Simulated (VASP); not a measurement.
# Cr2FeS4 (Daubreelite) with r2SCAN + rVV10: from relaxation to properties

How well does r2SCAN + rVV10 reproduce what experiment finds for Cr2FeS4 (Daubreelite)? The cell is relaxed first, and properties follow on it. The steps: relaxing cell and atoms (r2SCAN + rVV10), single point with fields (r2SCAN + rVV10), band structure (r2SCAN + rVV10), density of states (r2SCAN + rVV10) and vibrations at Γ (r2SCAN + rVV10). The start is a cell from a database of measured crystal structures.

Program: VASP 6.6.1. Level of theory: r2SCAN with rVV10, spin-polarised from a ferromagnetic start; plane waves and PAW (Cr_pv, Fe, S). Results are calculated unless marked as measured.

**Measured values to reproduce.**

“FeCr2S4 in magnetic fields: possible evidence for a multiferroic ground state” (2013, arxiv:1309.2140) reports for FeCr2S4, cubic spinel, by neutron powder diffraction, Rietveld (polycrystalline, solid-state reaction, annealed in chalcogen atmosphere, 4 K): lattice constant a (cubic lattice parameter at 4 K) 9.97989 ± 3e-05 Å [Measured below the orbital-ordering transition (about 10 K) in the ferrimagnetic state …].

## (1) The structure

Before any relaxation, the start is as follows. It takes space group Fd-3m (No. 227, cubic). Conventional cell: a = 9.976 Å, b = 9.976 Å, c = 9.976 Å, α = 90.00°, β = 90.00°, γ = 90.00°. Nearest to Cr lie 6 S at 2.40 Å. Nearest to Fe lie 4 S at 2.32 Å. Nearest to S lie 1 Fe at 2.32 Å and 3 Cr at 2.40 Å. Farther neighbours and most contacts between anions are not listed.

Structure file:

```
Cr Fe S
1.0
     0.00000    4.98815    4.98815
     4.98815    0.00000    4.98815
     4.98815    4.98815    0.00000
Cr Fe S
4 2 8
Direct
  0.12500 0.12500 0.12500
  0.62500 0.12500 0.12500
  0.12500 0.12500 0.62500
  0.12500 0.62500 0.12500
  0.75000 0.75000 0.75000
  0.50000 0.50000 0.50000
  0.88454 0.88454 0.88454
  0.90362 0.36546 0.36546
  0.88454 0.88454 0.34638
  0.36546 0.90362 0.36546
  0.34638 0.88454 0.88454
  0.36546 0.36546 0.36546
  0.88454 0.34638 0.88454
  0.36546 0.36546 0.90362
```

## (2) Relaxing cell and atoms (r2SCAN + rVV10)

The start need not lie at this functional's minimum. ISIF = 3 frees volume, shape and positions, and EDIFFG sets the threshold on forces and stress at which the search stops. r2SCAN adds the kinetic-energy density, costs more than a GGA and is run with LASPH. LUSE_VDW switches on a nonlocal correlation term for dispersion.

Input file INCAR:

```
SYSTEM = Cr2FeS4
PREC = Accurate
ENCUT = 400
EDIFF = 1E-06
NELM = 100
ISMEAR = 0
SIGMA = 0.05
LREAL = .FALSE.
ALGO = Normal
METAGGA = R2SCAN
LUSE_VDW = .TRUE.
IVDW_NL = 2
BPARAM = 11.95
CPARAM = 0.0093
LASPH = .TRUE.
NBANDS = 88
ISPIN = 2
MAGMOM = 3 3 3 3 3 3 0 0 0 0 0 0 0 0
LMAXMIX = 4
LORBIT = 11
LWAVE = .FALSE.
LCHARG = .FALSE.
KPAR = 8
IBRION = 2
NSW = 60
ISIF = 3
EDIFFG = -0.01
```

Input file POSCAR:

```
Cr2FeS4
1.0
    0.0000000000      4.9881500000      4.9881500000
    4.9881500000      0.0000000000      4.9881500000
    4.9881500000      4.9881500000      0.0000000000
Cr Fe S
4 2 8
Direct
    0.1250000000      0.1250000000      0.1250000000
    0.6250000000      0.1250000000      0.1250000000
    0.1250000000      0.1250000000      0.6250000000
    0.1250000000      0.6250000000      0.1250000000
    0.7500000000      0.7500000000      0.7500000000
    0.5000000000      0.5000000000      0.5000000000
    0.8845400000      0.8845400000      0.8845400000
    0.9036200000      0.3654600000      0.3654600000
    0.8845400000      0.8845400000      0.3463800000
    0.3654600000      0.9036200000      0.3654600000
    0.3463800000      0.8845400000      0.8845400000
    0.3654600000      0.3654600000      0.3654600000
    0.8845400000      0.3463800000      0.8845400000
    0.3654600000      0.3654600000      0.9036200000
```

Input file KPOINTS:

```
Automatic mesh
0
Gamma
4 4 4
0 0 0
```

Potentials, in the order of the species: Cr_pv, Fe and S (PBE family, release 64).

Launch:

```
$ mpirun -np 8 vasp_std
```

The runs that follow: single point with fields (r2SCAN + rVV10); band structure (r2SCAN + rVV10); density of states (r2SCAN + rVV10); vibrations at Γ (r2SCAN + rVV10).

Q: Predict the relaxed volume and largest site moment (5×5×5 mesh).

With r2SCAN + rVV10, Cr2FeS4 (Daubreelite) relaxes to 17.70 Å³/atom in space group Fd-3m, comes out as a half-metal, with a gap in one spin channel alone and keeps moments of up to 3.41 μB (5×5×5 mesh). Against the listed cell the volume lies -0.2 %. Not obtained: vibrations at Γ (r2SCAN + rVV10), because the run hit its time limit.

- relaxed volume: 17.70 Å³/atom
- moment of the cell (5×5×5 mesh): 20 μB
- largest site moment (5×5×5 mesh): 3.41 μB on Fe5
- band gap: none, a half-metal

Band structure (r2SCAN + rVV10), spin up: Spin up: On this path the gap is indirect, 1.27 eV, with the valence top between K and Γ and the conduction bottom between U and X. The least direct gap is 1.55 eV. Band structure (r2SCAN + rVV10), spin down: Spin down: Of the bands kept, 4 cross the Fermi level on this path. The k-sampling is coarse for a metal, so the Fermi level, moments, pressures and the shape of the cell carry errors. Only the typed magnetic starts were tried, so the magnetic ground state may differ and with it the other results. No search among competing phases was made, and a listed structure need not be the one stable at ambient conditions. All values are for a static lattice at zero temperature.

Calculation against experiment:

| quantity | measured | r2SCAN with rVV10 |
| --- | --- | --- |
| lattice constant a (Å) | 9.97989 | 9.971 (-0.1 %) |

Measured values from arxiv:1309.2140 (2013).

**Verdict.** The lattice constant a is off by -0.1 %. The magnetic state of these runs (an ordered one) need not be that of the sample, so the match is not graded. For lattice constants the calculation has a static lattice, without zero-point motion or thermal expansion (measured at up to 4 K).

Measured cost of this study's runs, whether or not they are used above (VASP, r2SCAN+rVV10, spin-polarised, Cr2FeS4, 14 atoms, cutoff 400 eV), all on 8 MPI ranks of AMD EPYC 9R45 (Zen 5), shared host:

| run | k-mesh | wall time |
| --- | --- | --- |
| cell relaxation | 4×4×4 | 19 min |
| SCF | 4×4×4 | 3 min |
| SCF and bands | 4×4×4 | 19 min |
| SCF and DOS | 5×5×5 | 5.7 min |
| finite displacements (stopped at its time limit) | 5×5×5 | 2 h |

[Lines on the potential files, build, host, timing and source positions are cut from VASP's logs without a mark.]

[Logs are printed without paths, hosts, clocks, repeated set-up lines and the standing remarks that a program may print on its own settings, such as how far it seeks lower states.]

[Hosts, paths, dates, database ids (printed as entryN), source tags and the programs' standing remarks are cut or masked in the printed files.]

[A measured line is paired with the nearest computed mode of its activity, which favours agreement.]

[In band tables of VASP the shares of atoms and orbitals are scaled to a sum of 1 inside the atoms' spheres.]
